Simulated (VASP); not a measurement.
# Zr3Cu (Pm-3m) in VASP: single point with r2SCAN

Aim: the single point of Zr3Cu with r2SCAN.

All numbers are computed with VASP 6.6.1; they aren't measurements. Logs are shortened: lines on timing, memory, paths and dates and some standing lists are left out, and cuts for length are marked.

### 1 The cell of the first run

It takes space group Pm-3m (No. 221, cubic). The conventional cell has a = 4.312 Å, b = 4.312 Å, c = 4.312 Å, α = 90.00°, β = 90.00°, γ = 90.00°. Within 4.0 Å of Zr (site symmetry 4/mmm) lie 8 Zr at 3.05 Å and 4 Cu at 3.05 Å. Cu (site symmetry m-3m) has 12 Zr at 3.05 Å within 4.0 Å.

### 2 Single point, r2SCAN

POSCAR reads:

```
Zr3Cu
1.0
    4.3115170000      0.0000000000      0.0000000000
    0.0000000000      4.3115170000      0.0000000000
    0.0000000000      0.0000000000      4.3115170000
Zr Cu
3 1
Direct
    0.5000000000      0.5000000000      0.0000000000
    0.5000000000      0.0000000000      0.5000000000
    0.0000000000      0.5000000000      0.5000000000
    0.0000000000      0.0000000000      0.0000000000
```

INCAR.step1 reads:

```
ALGO = Normal
EDIFF = 1E-5
ENCUT = 660
GGA = PE
GGA_COMPAT = False
ISMEAR = 0
LASPH = True
LCHARG = False
LREAL = False
LWAVE = True
NBANDS = 32
NELM = 120
PREC = Accurate
SIGMA = 0.1
```

INCAR.step2 reads:

```
ALGO = Normal
EDIFF = 1E-6
ENCUT = 660
GGA_COMPAT = False
ISIF = 2
ISMEAR = 0
ISTART = 1
LASPH = True
LCHARG = False
LMIXTAU = True
LREAL = False
LWAVE = False
METAGGA = R2SCAN
NBANDS = 32
NELM = 120
PREC = Accurate
SIGMA = 0.1
```

KPOINTS reads:

```
k-points
0
Gamma
  4 4 4
```

Potentials or basis: VASP PAW PBE potentials, release 64 (Zr_sv, Cu).

The run is started by

```bash
$ cat potpaw_PBE.64/Zr_sv/POTCAR potpaw_PBE.64/Cu/POTCAR > POTCAR
$ cp INCAR.step1 INCAR
$ mpirun -np 1 vasp_std > vasp.out
$ cp INCAR.step2 INCAR
$ mpirun -np 1 vasp_std > vasp.out
```

OUTCAR:

```text
EDIFF = 1E-6
   ENCUT = 660
   ISIF = 2
   ISMEAR = 0
   ISTART = 1
   LASPH = True
   LREAL = False
   METAGGA = R2SCAN
   NELM = 120
   PREC = Accurate

 ion  position               nearest neighbor table
   1  0.500  0.500  0.000-   2 3.05   3 3.05   4 3.05   2 3.05   3 3.05   2 3.05   4 3.05   2 3.05
                             3 3.05   4 3.05   3 3.05   4 3.05
   2  0.500  0.000  0.500-   1 3.05   3 3.05   4 3.05   1 3.05   4 3.05   1 3.05   3 3.05   1 3.05
                             3 3.05   4 3.05   4 3.05   3 3.05
   3  0.000  0.500  0.500-   1 3.05   2 3.05   4 3.05   1 3.05   4 3.05   2 3.05   4 3.05   4 3.05
                             1 3.05   2 3.05   1 3.05   2 3.05
   4  0.000  0.000  0.000-   1 3.05   2 3.05   3 3.05   2 3.05   3 3.05   1 3.05   3 3.05   3 3.05
                             1 3.05   2 3.05   2 3.05   1 3.05

  LATTYP: Found a simple cubic cell.
 ALAT       =     4.3115170000

  Lattice vectors:

 A1 = (   4.3115170000,   0.0000000000,   0.0000000000)
 A2 = (   0.0000000000,   4.3115170000,   0.0000000000)
 A3 = (   0.0000000000,   0.0000000000,   4.3115170000)

Analysis of symmetry for initial positions (statically):
=====================================================================
 Subroutine PRICEL returns:
 Original cell was already a primitive cell.

 Routine SETGRP: Setting up the symmetry group for a
 simple cubic supercell.

 Subroutine GETGRP returns: Found 48 space group operations
 (whereof 48 operations were pure point group operations)
 out of a pool of 48 trial point group operations.

The static configuration has the point symmetry O_h .

Analysis of symmetry for dynamics (positions and initial velocities):
=====================================================================
 Subroutine PRICEL returns:
 Original cell was already a primitive cell.

 Routine SETGRP: Setting up the symmetry group for a
 simple cubic supercell.

 Subroutine GETGRP returns: Found 48 space group operations
 (whereof 48 operations were pure point group operations)
 out of a pool of 48 trial point group operations.

The dynamic configuration has the point symmetry O_h .

 Subroutine INISYM returns: Found 48 space group operations
 (whereof 48 operations are pure point group operations),
 and found     1 'primitive' translations

----------------------------------------------------------------------------------------

                                     Primitive cell

  volume of cell :      80.1476

  direct lattice vectors                    reciprocal lattice vectors
     4.311517000  0.000000000  0.000000000     0.231936926  0.000000000  0.000000000
     0.000000000  4.311517000  0.000000000     0.000000000  0.231936926  0.000000000
     0.000000000  0.000000000  4.311517000     0.000000000  0.000000000  0.231936926

  length of vectors
     4.311517000  4.311517000  4.311517000     0.231936926  0.231936926  0.231936926

  position of ions in fractional coordinates (direct lattice)
     0.500000000  0.500000000  0.000000000
     0.500000000  0.000000000  0.500000000
     0.000000000  0.500000000  0.500000000
     0.000000000  0.000000000  0.000000000

  ion indices of the primitive-cell ions
   primitive index   ion index
                 1           1
                 2           2
                 3           3
                 4           4

----------------------------------------------------------------------------------------

 KPOINTS: k-points

Automatic generation of k-mesh.
 Grid dimensions read from file:
 generate k-points for:    4    4    4

 Generating k-lattice:

  Cartesian coordinates                     Fractional coordinates (reciprocal lattice)
     0.057984232  0.000000000  0.000000000     0.250000000  0.000000000  0.000000000
     0.000000000  0.057984232  0.000000000     0.000000000  0.250000000  0.000000000
     0.000000000  0.000000000  0.057984232     0.000000000  0.000000000  0.250000000

  Length of vectors
     0.057984232  0.057984232  0.057984232

  Shift w.r.t. Gamma in fractional coordinates (k-lattice)
     0.000000000  0.000000000  0.000000000

 Subroutine IBZKPT returns following result:
 ===========================================

 Found     10 irreducible k-points:

 Following reciprocal coordinates:
            Coordinates               Weight
  0.000000  0.000000  0.000000      1.000000
  0.250000  0.000000  0.000000      6.000000
  0.500000  0.000000  0.000000      3.000000
  0.250000  0.250000  0.000000     12.000000
  0.500000  0.250000  0.000000     12.000000
  0.500000  0.500000  0.000000      3.000000
  0.250000  0.250000  0.250000      8.000000
  0.500000  0.250000  0.250000     12.000000
  0.500000  0.500000  0.250000      6.000000
  0.500000  0.500000  0.500000      1.000000
   k-points           NKPTS =     10   k-points in BZ     NKDIM =     10   number of bands    NBANDS=     32
   number of dos      NEDOS =    301   number of ions     NIONS =      4
   total plane-waves  NPLWV =  46656
   dimension x,y,z NGX =    36 NGY =   36 NGZ =   36
   dimension x,y,z NGXF=    72 NGYF=   72 NGZF=   72
   ions per type =               3   1
   NGX,Y,Z   is equivalent  to a cutoff of  13.88, 13.88, 13.88 a.u.
   NGXF,Y,Z  is equivalent  to a cutoff of  27.76, 27.76, 27.76 a.u.
 SYSTEM =  unknown system
   PREC   = accura    normal or accurate (medium, high low for compatibility)
   ISTART =      1    job   : 0-new  1-cont  2-samecut
   ICHARG =      0    charge: 1-file 2-atom 10-const
   ISPIN  =      1    spin polarized calculation?
   LNONCOLLINEAR =      F non collinear calculations
   LSORBIT =      F    spin-orbit coupling
   LASPH  =      T    aspherical Exc in radial PAW
   ENCUT  =  660.0 eV  48.51 Ry    6.96 a.u.   9.03  9.03  9.03*2*pi/ulx,y,z
   NELM   =    120;   NELMIN=  2; NELMDL=  0     # of ELM steps
   EDIFF  = 0.1E-05   stopping-criterion for ELM
   LREAL  =      F    real-space projection
   EDIFFG = 0.1E-04   stopping-criterion for IOM
   NSW    =      0    number of steps for IOM
   IBRION =     -1    ionic relax: 0-MD 1-quasi-New 2-CG
   NFREE  =      0    steps in history (QN), initial steepest desc. (CG)
   ISIF   =      2    stress and relaxation
   ISYM   =      2    0-nonsym 1-usesym 2-fastsym
   POTIM  = 0.5000    time-step for ionic-motion
   TEBEG  =    0.0;   TEEND  =   0.0 temperature during run
   PSTRESS=    0.0 pullay stress
   NELECT =      47.0000    total number of electrons
   NUPDOWN=      -1.0000    fix difference up-down
   EMIN   =  10.00;   EMAX   =-10.00  energy-range for DOS
   EFERMI =   0.00;   METHOD = LEGACY
   ISMEAR =     0;   SIGMA  =   0.10  broadening in eV -4-tet -1-fermi 0-gaus
   EFERMI_NEDOS =   21; number of points for ismear=-14 and -15
   IALGO  =     38    algorithm
   IMIX   =      4    mixing-type and parameters
     AMIX     =   0.40;   BMIX     =  1.00
     AMIX_MAG =   1.60;   BMIX_MAG =  1.00
  volume/ion in A,a.u.               =      20.04       135.22
  Fermi-wavevector in a.u.,A,eV,Ry     =   1.370284  2.589462 25.547374  1.877679
  Thomas-Fermi vector in A             =   2.496084
   LORBIT       =      0    0 simple, 1 ext, 2 COOP (PROOUT), +10 PAW based schemes
   METAGGA = R2SCAN    functional components
   LHFCALC =     F    Hartree Fock is set to
   AEXX    =    0.0000 exact exchange contribution
   IVDW    =     0    specifies the selected vdW correction
   LEPSILON=     F    determine dielectric tensor
   LRPA    =     F    only Hartree local field effects (RPA)
 non-spin polarized calculation
 Gauss-broadening in eV      SIGMA  =   0.10
  energy-cutoff  :      660.00
  volume of cell :       80.15
 maximum number of plane-waves:      3136
   NGX = 19   NGY = 19   NGZ = 19

 number of electron      46.9999992 magnetization

 Free energy of the ion-electron system (eV)
  ---------------------------------------------------
  ext. energy  EPLUGINS =         0.00000000
  ---------------------------------------------------
  free energy    TOTEN  =       -78.73510203 eV

  energy without entropy =      -78.69646277  energy(sigma->0) =      -78.71578240

 E-fermi :   8.6396     XC(G=0): -12.3336

 val. band max:        8.6219983638   @ k =   0.5000   0.2500   0.2500
 cond. band min:       8.6728422005   @ k =   0.2500   0.0000   0.0000
 fundamental gap:      0.0508438367
 Fermi energy:         8.6396361899

 k-point     1 :       0.0000    0.0000    0.0000
  band No.  band energies     occupation
      1     -41.5682      2.00000
      2     -41.2973      2.00000
      3     -41.2973      2.00000
      4     -19.3422      2.00000
      5     -19.3422      2.00000
      6     -19.3422      2.00000
[... 24 lines left out ...]
     31      13.8851      0.00000
     32      13.8851      0.00000

 k-point     2 :       0.2500    0.0000    0.0000
  band No.  band energies     occupation
      1     -41.5339      2.00000
      2     -41.3320      2.00000
      3     -41.2968      2.00000
      4     -19.2608      2.00000
      5     -19.2608      2.00000
      6     -19.2134      2.00000
[... 24 lines left out ...]
     31      12.7299      0.00000
     32      13.6881      0.00000

 k-point     3 :       0.5000    0.0000    0.0000
  band No.  band energies     occupation
      1     -41.4783      2.00000
      2     -41.3880      2.00000
      3     -41.2963      2.00000
      4     -19.1480      2.00000
      5     -19.1480      2.00000
      6     -18.9179      2.00000
[... 24 lines left out ...]
     31      11.7886      0.00000
     32      12.1807      0.00000

 k-point     4 :       0.2500    0.2500    0.0000
  band No.  band energies     occupation
      1     -41.5034      2.00000
      2     -41.3423      2.00000
      3     -41.3165      2.00000
      4     -19.3171      2.00000
      5     -19.1742      2.00000
      6     -19.0219      2.00000
[... 164 lines left out ...]
     31      12.6161      0.00000
     32      12.6328      0.00000

 k-point     9 :       0.5000    0.5000    0.2500
  band No.  band energies     occupation
      1     -41.3863      2.00000
      2     -41.3861      2.00000
      3     -41.3861      2.00000
      4     -19.5538      2.00000
      5     -19.2561      2.00000
      6     -19.1196      2.00000
[... 24 lines left out ...]
     31      12.2760      0.00000
     32      12.8475      0.00000

 k-point    10 :       0.5000    0.5000    0.5000
  band No.  band energies     occupation
      1     -41.3854      2.00000
      2     -41.3854      2.00000
      3     -41.3854      2.00000
      4     -19.7219      2.00000
      5     -19.2525      2.00000
      6     -19.2525      2.00000
[... 24 lines left out ...]
     31      11.8299      0.00000
     32      12.9234      0.00000

------------------------ aborting loop because EDIFF is reached ----------------------------------------

  FORCE on cell =-STRESS in cart. coord.  units (eV):
  Direction    XX          YY          ZZ          XY          YZ          ZX
  --------------------------------------------------------------------------------------
  -------------------------------------------------------------------------------------
  Total        0.0804717      0.0804717      0.0804717      0.0000000     -0.0000000      0.0000000
  in kB        1.6086563      1.6086563      1.6086563      0.0000000     -0.0000000      0.0000000
  external PRESSURE =       1.6086563 kB  Pullay stress =       0.0000000 kB

 VOLUME and BASIS-vectors are now :
 -----------------------------------------------------------------------------
  energy-cutoff  :      660.00
  volume of cell :       80.15
      direct lattice vectors                 reciprocal lattice vectors
     4.311517000  0.000000000  0.000000000     0.231936926  0.000000000  0.000000000
     0.000000000  4.311517000  0.000000000     0.000000000  0.231936926  0.000000000
     0.000000000  0.000000000  4.311517000     0.000000000  0.000000000  0.231936926

 POSITION                                       TOTAL-FORCE (eV/Angst)
 -----------------------------------------------------------------------------------
      2.15576      2.15576      0.00000         0.000000      0.000000      0.000000
      2.15576      0.00000      2.15576         0.000000      0.000000      0.000000
      0.00000      2.15576      2.15576         0.000000      0.000000      0.000000
      0.00000      0.00000      0.00000         0.000000      0.000000      0.000000
 -----------------------------------------------------------------------------------
    total drift:                                0.000000      0.000000      0.000000

  FREE ENERGIE OF THE ION-ELECTRON SYSTEM (eV)
  ---------------------------------------------------
  free  energy   TOTEN  =       -78.7351020264 eV

  energy  without entropy=      -78.6964627722  energy(sigma->0) =      -78.71578240
```

Run time: 2.2 min. Hardware: 1 thread of Intel Xeon (Emerald Rapids), shared host; peak memory 0.23 GiB.

Results:

- Free energy: -78.7351 eV
- Pressure: 0.2 GPa
- Band gap on the k mesh: zero (an odd number of electrons rules out a gap without spin polarisation)

Caveat: the k points lie up to 0.36 Å⁻¹ apart, too coarse for converged energies and pressures of a metal; the PAW data sets were made with another functional, which shifts forces and pressure a little.

The gap in the log of VASP goes by the Fermi energy; the results here count the filled bands.